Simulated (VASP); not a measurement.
# ZrZn (Pm-3m) in VASP: a series of runs, part 7 of 7

VASP 6.6.1. Earlier steps stand in the parts before.

## (99) Equation of state, PBEsol, 18.90 Å³/atom

File INCAR:

```
SYSTEM = ZrZn
ADDGRID = .FALSE. ; ALGO = Normal
EDIFF = 1E-6 ; ENCUT = 460
GGA = PS ; ISIF = 2
ISMEAR = 0 ; LASPH = .TRUE.
LCHARG = .FALSE. ; LREAL = .FALSE.
LWAVE = .FALSE. ; NELM = 100
PREC = Accurate ; SIGMA = 0.2
```

File KPOINTS:

```
k-points
0
G
  10 10 10
  0 0 0
```

File POSCAR:

```
ZrZn
1.0
    3.3562052723      0.0000000000      0.0000000000
    0.0000000000      3.3562052723      0.0000000000
    0.0000000000      0.0000000000      3.3562052723
Zr Zn
1 1
Direct
    0.5000000000      0.5000000000      0.5000000000
    0.0000000000      0.0000000000      0.0000000000
```

Potentials or basis: VASP PAW PBE potentials, release 64 (Zr_sv, Zn).

Started as:

```bash
$ cat potpaw_PBE.64/Zr_sv/POTCAR potpaw_PBE.64/Zn/POTCAR > POTCAR
$ mpirun -np 1 vasp_std > vasp.out
```

Wall time 8.2 s (1 thread of Intel Xeon 6975P-C (Granite Rapids), shared host); peak memory 0.15 GiB.

The run converged, but some of its settings lie outside the range that counts as converged, so its numbers aren't taken as properties of the crystal.

What came out:

| Property | Result |
| --- | --- |
| Free energy | -11.2322 eV |
| Pressure | -5.8 GPa |
| Band gap on the k mesh | none (metal or under the smearing width) |

Caveat: the PAW data sets were made with another functional, which shifts forces and pressure a little.

## (100) Equation of state, PBEsol, 17.80 Å³/atom

INCAR: that of step 99 with these lines changed.

```diff
@@ -4,3 +4,3 @@
 GGA = PS ; ISIF = 2
-ISMEAR = 0 ; LASPH = .TRUE.
+ISMEAR = -1 ; LASPH = .TRUE.
 LCHARG = .FALSE. ; LREAL = .FALSE.
```

KPOINTS is that of step 99.

File POSCAR:

```
ZrZn
1.0
    3.2897282062      0.0000000000      0.0000000000
    0.0000000000      3.2897282062      0.0000000000
    0.0000000000      0.0000000000      3.2897282062
Zr Zn
1 1
Direct
    0.5000000000      0.5000000000      0.5000000000
    0.0000000000      0.0000000000      0.0000000000
```

Started as:

```bash
$ cat potpaw_PBE.64/Zr_sv/POTCAR potpaw_PBE.64/Zn/POTCAR > POTCAR
$ mpirun -np 1 vasp_std > vasp.out
```

It took 7.9 s on 1 thread of Intel Xeon 6975P-C (Granite Rapids), shared host; peak memory 0.15 GiB.

These settings aren't checked as converged: the numbers below hold their error.

Results:

- Free energy: -11.3262 eV
- Pressure: 0.9 GPa
- Band gap on the k mesh: none (metal or under the smearing width)

Caveat: the PAW data sets were made with another functional, which shifts forces and pressure a little.

## (101) Equation of state, PBEsol, 18.90 Å³/atom

INCAR is that of step 100.

KPOINTS is that of step 100.

File POSCAR:

```
ZrZn
1.0
    3.3562052723      0.0000000000      0.0000000000
    0.0000000000      3.3562052723      0.0000000000
    0.0000000000      0.0000000000      3.3562052723
Zr Zn
1 1
Direct
    0.5000000000      0.5000000000      0.5000000000
    0.0000000000      0.0000000000      0.0000000000
```

Started as:

```bash
$ cat potpaw_PBE.64/Zr_sv/POTCAR potpaw_PBE.64/Zn/POTCAR > POTCAR
$ mpirun -np 1 vasp_std > vasp.out
```

It took 8.5 s on 1 thread of Intel Xeon 6975P-C (Granite Rapids), shared host; peak memory 0.15 GiB.

These settings aren't checked as converged: the numbers below hold their error.

Results:

| Item | Value |
| --- | --- |
| Free energy | -11.2937 eV |
| Pressure | -5.4 GPa |
| Band gap on the k mesh | none (metal or under the smearing width) |

Caveat: the PAW data sets were made with another functional, which shifts forces and pressure a little.

## (102) Equation of state, PBEsol, 17.80 Å³/atom

File INCAR:

```
SYSTEM = ZrZn
ADDGRID = .FALSE. ; ALGO = Normal
EDIFF = 1E-6 ; ENCUT = 520
GGA = PS ; ISIF = 2
ISMEAR = 1 ; LASPH = .TRUE.
LCHARG = .FALSE. ; LREAL = .FALSE.
LWAVE = .FALSE. ; NELM = 100
PREC = Accurate ; SIGMA = 0.2
```

KPOINTS is that of step 101.

File POSCAR:

```
ZrZn
1.0
    3.2897282062      0.0000000000      0.0000000000
    0.0000000000      3.2897282062      0.0000000000
    0.0000000000      0.0000000000      3.2897282062
Zr Zn
1 1
Direct
    0.5000000000      0.5000000000      0.5000000000
    0.0000000000      0.0000000000      0.0000000000
```

Potentials or basis: VASP PAW PBE potentials, release 64 (Zr_sv, Zn).

Started as:

```bash
$ cat potpaw_PBE.64/Zr_sv/POTCAR potpaw_PBE.64/Zn/POTCAR > POTCAR
$ mpirun -np 1 vasp_std > vasp.out
```

It took 8.2 s on 1 thread of Intel Xeon 6975P-C (Granite Rapids), shared host; peak memory 0.16 GiB.

The run converged, but some of its settings lie outside the range that counts as converged, so its numbers aren't taken as properties of the crystal.

Results:

* Free energy: -11.2642 eV
* Pressure: 0.6 GPa
* Band gap on the k mesh: none (metal or under the smearing width)

Caveat: the PAW data sets were made with another functional, which shifts forces and pressure a little.

## (103) Equation of state, PBEsol, 18.90 Å³/atom

INCAR is that of step 102.

KPOINTS is that of step 102.

File POSCAR:

```
ZrZn
1.0
    3.3562052723      0.0000000000      0.0000000000
    0.0000000000      3.3562052723      0.0000000000
    0.0000000000      0.0000000000      3.3562052723
Zr Zn
1 1
Direct
    0.5000000000      0.5000000000      0.5000000000
    0.0000000000      0.0000000000      0.0000000000
```

Started as:

```bash
$ cat potpaw_PBE.64/Zr_sv/POTCAR potpaw_PBE.64/Zn/POTCAR > POTCAR
$ mpirun -np 1 vasp_std > vasp.out
```

Wall time 14 s (1 thread of Intel Xeon 6975P-C (Granite Rapids), shared host); peak memory 0.18 GiB.

The run converged, but some of its settings lie outside the range that counts as converged, so its numbers aren't taken as properties of the crystal.

Results:

| Item | Value |
| --- | --- |
| Free energy | -11.2261 eV |
| Pressure | -5.8 GPa |
| Band gap on the k mesh | none (metal or under the smearing width) |

Caveat: the PAW data sets were made with another functional, which shifts forces and pressure a little.

## (104) Equation of state, PBEsol, 17.80 Å³/atom

INCAR: that of step 103 with these lines changed.

```diff
@@ -7,2 +7,2 @@
 LWAVE = .FALSE. ; NELM = 100
-PREC = Accurate ; SIGMA = 0.2
+PREC = Low ; SIGMA = 0.2
```

KPOINTS is that of step 103.

File POSCAR:

```
ZrZn
1.0
    3.2897282062      0.0000000000      0.0000000000
    0.0000000000      3.2897282062      0.0000000000
    0.0000000000      0.0000000000      3.2897282062
Zr Zn
1 1
Direct
    0.5000000000      0.5000000000      0.5000000000
    0.0000000000      0.0000000000      0.0000000000
```

Started as:

```bash
$ cat potpaw_PBE.64/Zr_sv/POTCAR potpaw_PBE.64/Zn/POTCAR > POTCAR
$ mpirun -np 1 vasp_std > vasp.out
```

Run time: 7.3 s. Hardware: 1 thread of Intel Xeon 6975P-C (Granite Rapids), shared host; peak memory 0.13 GiB.

These settings aren't checked as converged: the numbers below hold their error.

Results:

* Free energy: -11.2617 eV
* Pressure: 0.5 GPa
* Band gap on the k mesh: none (metal or under the smearing width)

Caveat: the PAW data sets were made with another functional, which shifts forces and pressure a little.

## (105) Equation of state, PBEsol, 18.90 Å³/atom

INCAR is that of step 104.

KPOINTS is that of step 104.

File POSCAR:

```
ZrZn
1.0
    3.3562052723      0.0000000000      0.0000000000
    0.0000000000      3.3562052723      0.0000000000
    0.0000000000      0.0000000000      3.3562052723
Zr Zn
1 1
Direct
    0.5000000000      0.5000000000      0.5000000000
    0.0000000000      0.0000000000      0.0000000000
```

Potentials or basis: VASP PAW PBE potentials, release 64 (Zr_sv, Zn).

Started as:

```bash
$ cat potpaw_PBE.64/Zr_sv/POTCAR potpaw_PBE.64/Zn/POTCAR > POTCAR
$ mpirun -np 1 vasp_std > vasp.out
```

Run time: 7.9 s. Hardware: 1 thread of Intel Xeon 6975P-C (Granite Rapids), shared host; peak memory 0.14 GiB.

The run converged, but some of its settings lie outside the range that counts as converged, so its numbers aren't taken as properties of the crystal.

What came out:

```
Free energy            : -11.2234 eV
Pressure               : -5.8 GPa
Band gap on the k mesh : none (metal or under the smearing width)
```

Caveat: the PAW data sets were made with another functional, which shifts forces and pressure a little.

## (106) Equation of state, PBEsol, 17.80 Å³/atom

INCAR: that of step 105 with these lines changed.

```diff
@@ -7,2 +7,2 @@
 LWAVE = .FALSE. ; NELM = 100
-PREC = Low ; SIGMA = 0.2
+PREC = Normal ; SIGMA = 0.2
```

KPOINTS is that of step 105.

File POSCAR:

```
ZrZn
1.0
    3.2897282062      0.0000000000      0.0000000000
    0.0000000000      3.2897282062      0.0000000000
    0.0000000000      0.0000000000      3.2897282062
Zr Zn
1 1
Direct
    0.5000000000      0.5000000000      0.5000000000
    0.0000000000      0.0000000000      0.0000000000
```

Started as:

```bash
$ cat potpaw_PBE.64/Zr_sv/POTCAR potpaw_PBE.64/Zn/POTCAR > POTCAR
$ mpirun -np 1 vasp_std > vasp.out
```

It took 7 s on 1 thread of Intel Xeon 6975P-C (Granite Rapids), shared host; peak memory 0.14 GiB.

These settings aren't checked as converged: the numbers below hold their error.

What came out:

* Free energy: -11.2643 eV
* Pressure: 0.6 GPa
* Band gap on the k mesh: none (metal or under the smearing width)

Caveat: the PAW data sets were made with another functional, which shifts forces and pressure a little.

## (107) Equation of state, PBEsol, 18.90 Å³/atom

INCAR is that of step 106.

KPOINTS is that of step 106.

File POSCAR:

```
ZrZn
1.0
    3.3562052723      0.0000000000      0.0000000000
    0.0000000000      3.3562052723      0.0000000000
    0.0000000000      0.0000000000      3.3562052723
Zr Zn
1 1
Direct
    0.5000000000      0.5000000000      0.5000000000
    0.0000000000      0.0000000000      0.0000000000
```

Started as:

```bash
$ cat potpaw_PBE.64/Zr_sv/POTCAR potpaw_PBE.64/Zn/POTCAR > POTCAR
$ mpirun -np 1 vasp_std > vasp.out
```

It took 7.8 s on 1 thread of Intel Xeon 6975P-C (Granite Rapids), shared host; peak memory 0.15 GiB.

These settings aren't checked as converged: the numbers below hold their error.

Results:

- Free energy: -11.2263 eV
- Pressure: -5.8 GPa
- Band gap on the k mesh: none (metal or under the smearing width)

Caveat: the PAW data sets were made with another functional, which shifts forces and pressure a little.

## (108) Equation of state, PBEsol, 17.80 Å³/atom

File INCAR:

```
SYSTEM = ZrZn
ADDGRID = .FALSE. ; ALGO = Normal
EDIFF = 1E-6 ; ENCUT = 520
GGA = PS ; ISIF = 2
ISMEAR = 1 ; LASPH = .TRUE.
LCHARG = .FALSE. ; LREAL = Auto
LWAVE = .FALSE. ; NELM = 100
PREC = Accurate ; SIGMA = 0.2
```

KPOINTS is that of step 107.

File POSCAR:

```
ZrZn
1.0
    3.2897282062      0.0000000000      0.0000000000
    0.0000000000      3.2897282062      0.0000000000
    0.0000000000      0.0000000000      3.2897282062
Zr Zn
1 1
Direct
    0.5000000000      0.5000000000      0.5000000000
    0.0000000000      0.0000000000      0.0000000000
```

Potentials or basis: VASP PAW PBE potentials, release 64 (Zr_sv, Zn).

Started as:

```bash
$ cat potpaw_PBE.64/Zr_sv/POTCAR potpaw_PBE.64/Zn/POTCAR > POTCAR
$ mpirun -np 1 vasp_std > vasp.out
```

It took 15 s on 1 thread of Intel Xeon 6975P-C (Granite Rapids), shared host; peak memory 0.15 GiB.

The run converged, but some of its settings lie outside the range that counts as converged, so its numbers aren't taken as properties of the crystal.

Results:

```
Free energy            : -11.2642 eV
Pressure               : 0.6 GPa
Band gap on the k mesh : none (metal or under the smearing width)
```

Caveat: the PAW data sets were made with another functional, which shifts forces and pressure a little.

## (109) Equation of state, PBEsol, 18.90 Å³/atom

INCAR is that of step 108.

KPOINTS is that of step 108.

File POSCAR:

```
ZrZn
1.0
    3.3562052723      0.0000000000      0.0000000000
    0.0000000000      3.3562052723      0.0000000000
    0.0000000000      0.0000000000      3.3562052723
Zr Zn
1 1
Direct
    0.5000000000      0.5000000000      0.5000000000
    0.0000000000      0.0000000000      0.0000000000
```

Started as:

```bash
$ cat potpaw_PBE.64/Zr_sv/POTCAR potpaw_PBE.64/Zn/POTCAR > POTCAR
$ mpirun -np 1 vasp_std > vasp.out
```

It took 34 s on 1 thread of Intel Xeon 6975P-C (Granite Rapids), shared host; peak memory 0.16 GiB.

These settings aren't checked as converged: the numbers below hold their error.

Results:

```yaml
Free_energy: -11.2261 eV
Pressure: -5.8 GPa
Band_gap_on_the_k_mesh: none (metal or under the smearing width)
```

Caveat: the PAW data sets were made with another functional, which shifts forces and pressure a little.

## (110) Equation of state, PBEsol, 17.80 Å³/atom

File INCAR:

```
SYSTEM = ZrZn
ADDGRID = .FALSE. ; ALGO = Normal
EDIFF = 1E-4 ; ENCUT = 520
GGA = PS ; ISIF = 2
ISMEAR = 1 ; LASPH = .TRUE.
LCHARG = .FALSE. ; LREAL = .FALSE.
LWAVE = .FALSE. ; NELM = 100
PREC = Accurate ; SIGMA = 0.2
```

KPOINTS is that of step 109.

File POSCAR:

```
ZrZn
1.0
    3.2897282062      0.0000000000      0.0000000000
    0.0000000000      3.2897282062      0.0000000000
    0.0000000000      0.0000000000      3.2897282062
Zr Zn
1 1
Direct
    0.5000000000      0.5000000000      0.5000000000
    0.0000000000      0.0000000000      0.0000000000
```

Started as:

```bash
$ cat potpaw_PBE.64/Zr_sv/POTCAR potpaw_PBE.64/Zn/POTCAR > POTCAR
$ mpirun -np 1 vasp_std > vasp.out
```

Wall time 8.9 s (1 thread of Intel Xeon 6975P-C (Granite Rapids), shared host); peak memory 0.15 GiB.

These settings aren't checked as converged: the numbers below hold their error.

Results:

```
Free energy            : -11.2642 eV
Pressure               : 0.8 GPa
Band gap on the k mesh : none (metal or under the smearing width)
```

Caveat: the PAW data sets were made with another functional, which shifts forces and pressure a little.

## (111) Equation of state, PBEsol, 18.90 Å³/atom

INCAR is that of step 110.

KPOINTS is that of step 110.

File POSCAR:

```
ZrZn
1.0
    3.3562052723      0.0000000000      0.0000000000
    0.0000000000      3.3562052723      0.0000000000
    0.0000000000      0.0000000000      3.3562052723
Zr Zn
1 1
Direct
    0.5000000000      0.5000000000      0.5000000000
    0.0000000000      0.0000000000      0.0000000000
```

Potentials or basis: VASP PAW PBE potentials, release 64 (Zr_sv, Zn).

Started as:

```bash
$ cat potpaw_PBE.64/Zr_sv/POTCAR potpaw_PBE.64/Zn/POTCAR > POTCAR
$ mpirun -np 1 vasp_std > vasp.out
```

Run time: 17 s. Hardware: 1 thread of Intel Xeon 6975P-C (Granite Rapids), shared host; peak memory 0.17 GiB.

These settings aren't checked as converged: the numbers below hold their error.

What came out:

```yaml
Free_energy: -11.2261 eV
Pressure: -5.6 GPa
Band_gap_on_the_k_mesh: none (metal or under the smearing width)
```

Caveat: the PAW data sets were made with another functional, which shifts forces and pressure a little.

## (112) Equation of state, PBEsol, 17.80 Å³/atom

INCAR: that of step 111 with these lines changed.

```diff
@@ -2,3 +2,3 @@
 ADDGRID = .FALSE. ; ALGO = Normal
-EDIFF = 1E-4 ; ENCUT = 520
+EDIFF = 1E-6 ; ENCUT = 650
 GGA = PS ; ISIF = 2
```

KPOINTS is that of step 111.

File POSCAR:

```
ZrZn
1.0
    3.2897282062      0.0000000000      0.0000000000
    0.0000000000      3.2897282062      0.0000000000
    0.0000000000      0.0000000000      3.2897282062
Zr Zn
1 1
Direct
    0.5000000000      0.5000000000      0.5000000000
    0.0000000000      0.0000000000      0.0000000000
```

Started as:

```bash
$ cat potpaw_PBE.64/Zr_sv/POTCAR potpaw_PBE.64/Zn/POTCAR > POTCAR
$ mpirun -np 1 vasp_std > vasp.out
```

Run time: 19 s. Hardware: 1 thread of Intel Xeon 6975P-C (Granite Rapids), shared host; peak memory 0.19 GiB.

The run converged, but some of its settings lie outside the range that counts as converged, so its numbers aren't taken as properties of the crystal.

What came out:

* Free energy: -11.2642 eV
* Pressure: 0.6 GPa
* Band gap on the k mesh: none (metal or under the smearing width)

Caveat: the PAW data sets were made with another functional, which shifts forces and pressure a little.

## (113) Equation of state, PBEsol, 18.90 Å³/atom

INCAR is that of step 112.

KPOINTS is that of step 112.

File POSCAR:

```
ZrZn
1.0
    3.3562052723      0.0000000000      0.0000000000
    0.0000000000      3.3562052723      0.0000000000
    0.0000000000      0.0000000000      3.3562052723
Zr Zn
1 1
Direct
    0.5000000000      0.5000000000      0.5000000000
    0.0000000000      0.0000000000      0.0000000000
```

Started as:

```bash
$ cat potpaw_PBE.64/Zr_sv/POTCAR potpaw_PBE.64/Zn/POTCAR > POTCAR
$ mpirun -np 1 vasp_std > vasp.out
```

Run time: 18 s. Hardware: 1 thread of Intel Xeon 6975P-C (Granite Rapids), shared host; peak memory 0.19 GiB.

These settings aren't checked as converged: the numbers below hold their error.

Results:

| Property | Result |
| --- | --- |
| Free energy | -11.2260 eV |
| Pressure | -5.8 GPa |
| Band gap on the k mesh | none (metal or under the smearing width) |

Caveat: the PAW data sets were made with another functional, which shifts forces and pressure a little.

## (114) Equation of state, PBEsol, 17.80 Å³/atom

INCAR: that of step 113 with these lines changed.

```diff
@@ -2,3 +2,3 @@
 ADDGRID = .FALSE. ; ALGO = Normal
-EDIFF = 1E-6 ; ENCUT = 650
+EDIFF = 1E-6 ; ENCUT = 460
 GGA = PS ; ISIF = 2
```

File KPOINTS:

```
k-points
0
G
  12 12 12
  0 0 0
```

File POSCAR:

```
ZrZn
1.0
    3.2897282062      0.0000000000      0.0000000000
    0.0000000000      3.2897282062      0.0000000000
    0.0000000000      0.0000000000      3.2897282062
Zr Zn
1 1
Direct
    0.5000000000      0.5000000000      0.5000000000
    0.0000000000      0.0000000000      0.0000000000
```

Potentials or basis: VASP PAW PBE potentials, release 64 (Zr_sv, Zn).

Started as:

```bash
$ cat potpaw_PBE.64/Zr_sv/POTCAR potpaw_PBE.64/Zn/POTCAR > POTCAR
$ mpirun -np 1 vasp_std > vasp.out
```

Run time: 14 s. Hardware: 1 thread of Intel Xeon 6975P-C (Granite Rapids), shared host; peak memory 0.17 GiB.

These settings aren't checked as converged: the numbers below hold their error.

What came out:

```yaml
Free_energy: -11.2646 eV
Pressure: 0.5 GPa
Band_gap_on_the_k_mesh: none (metal or under the smearing width)
```

Caveat: the PAW data sets were made with another functional, which shifts forces and pressure a little.

## (115) Equation of state, PBEsol, 18.90 Å³/atom

INCAR is that of step 114.

KPOINTS is that of step 114.

File POSCAR:

```
ZrZn
1.0
    3.3562052723      0.0000000000      0.0000000000
    0.0000000000      3.3562052723      0.0000000000
    0.0000000000      0.0000000000      3.3562052723
Zr Zn
1 1
Direct
    0.5000000000      0.5000000000      0.5000000000
    0.0000000000      0.0000000000      0.0000000000
```

Started as:

```bash
$ cat potpaw_PBE.64/Zr_sv/POTCAR potpaw_PBE.64/Zn/POTCAR > POTCAR
$ mpirun -np 1 vasp_std > vasp.out
```

Wall time 15 s (1 thread of Intel Xeon 6975P-C (Granite Rapids), shared host); peak memory 0.17 GiB.

The run converged, but some of its settings lie outside the range that counts as converged, so its numbers aren't taken as properties of the crystal.

Results:

| Property | Result |
| --- | --- |
| Free energy | -11.2264 eV |
| Pressure | -5.8 GPa |
| Band gap on the k mesh | none (metal or under the smearing width) |

Caveat: the PAW data sets were made with another functional, which shifts forces and pressure a little.

## (116) Equation of state, PBEsol, 17.80 Å³/atom

INCAR: that of step 115 with these lines changed.

```diff
@@ -2,3 +2,3 @@
 ADDGRID = .FALSE. ; ALGO = Normal
-EDIFF = 1E-6 ; ENCUT = 460
+EDIFF = 1E-6 ; ENCUT = 520
 GGA = PS ; ISIF = 2
```

KPOINTS is that of step 115.

File POSCAR:

```
ZrZn
1.0
    3.2897282062      0.0000000000      0.0000000000
    0.0000000000      3.2897282062      0.0000000000
    0.0000000000      0.0000000000      3.2897282062
Zr Zn
1 1
Direct
    0.5000000000      0.5000000000      0.5000000000
    0.0000000000      0.0000000000      0.0000000000
```

Started as:

```bash
$ cat potpaw_PBE.64/Zr_sv/POTCAR potpaw_PBE.64/Zn/POTCAR > POTCAR
$ mpirun -np 1 vasp_std > vasp.out
```

Run time: 15 s. Hardware: 1 thread of Intel Xeon 6975P-C (Granite Rapids), shared host; peak memory 0.18 GiB.

The run converged, but some of its settings lie outside the range that counts as converged, so its numbers aren't taken as properties of the crystal.

Results:

* Free energy: -11.2648 eV
* Pressure: 0.6 GPa
* Band gap on the k mesh: none (metal or under the smearing width)

Caveat: the PAW data sets were made with another functional, which shifts forces and pressure a little.

## (117) Equation of state, PBEsol, 18.90 Å³/atom

INCAR is that of step 116.

KPOINTS is that of step 116.

File POSCAR:

```
ZrZn
1.0
    3.3562052723      0.0000000000      0.0000000000
    0.0000000000      3.3562052723      0.0000000000
    0.0000000000      0.0000000000      3.3562052723
Zr Zn
1 1
Direct
    0.5000000000      0.5000000000      0.5000000000
    0.0000000000      0.0000000000      0.0000000000
```

Potentials or basis: VASP PAW PBE potentials, release 64 (Zr_sv, Zn).

Started as:

```bash
$ cat potpaw_PBE.64/Zr_sv/POTCAR potpaw_PBE.64/Zn/POTCAR > POTCAR
$ mpirun -np 1 vasp_std > vasp.out
```

Run time: 26 s. Hardware: 1 thread of Intel Xeon 6975P-C (Granite Rapids), shared host; peak memory 0.19 GiB.

These settings aren't checked as converged: the numbers below hold their error.

Results:

```
Free energy            : -11.2266 eV
Pressure               : -5.8 GPa
Band gap on the k mesh : none (metal or under the smearing width)
```

Caveat: the PAW data sets were made with another functional, which shifts forces and pressure a little.
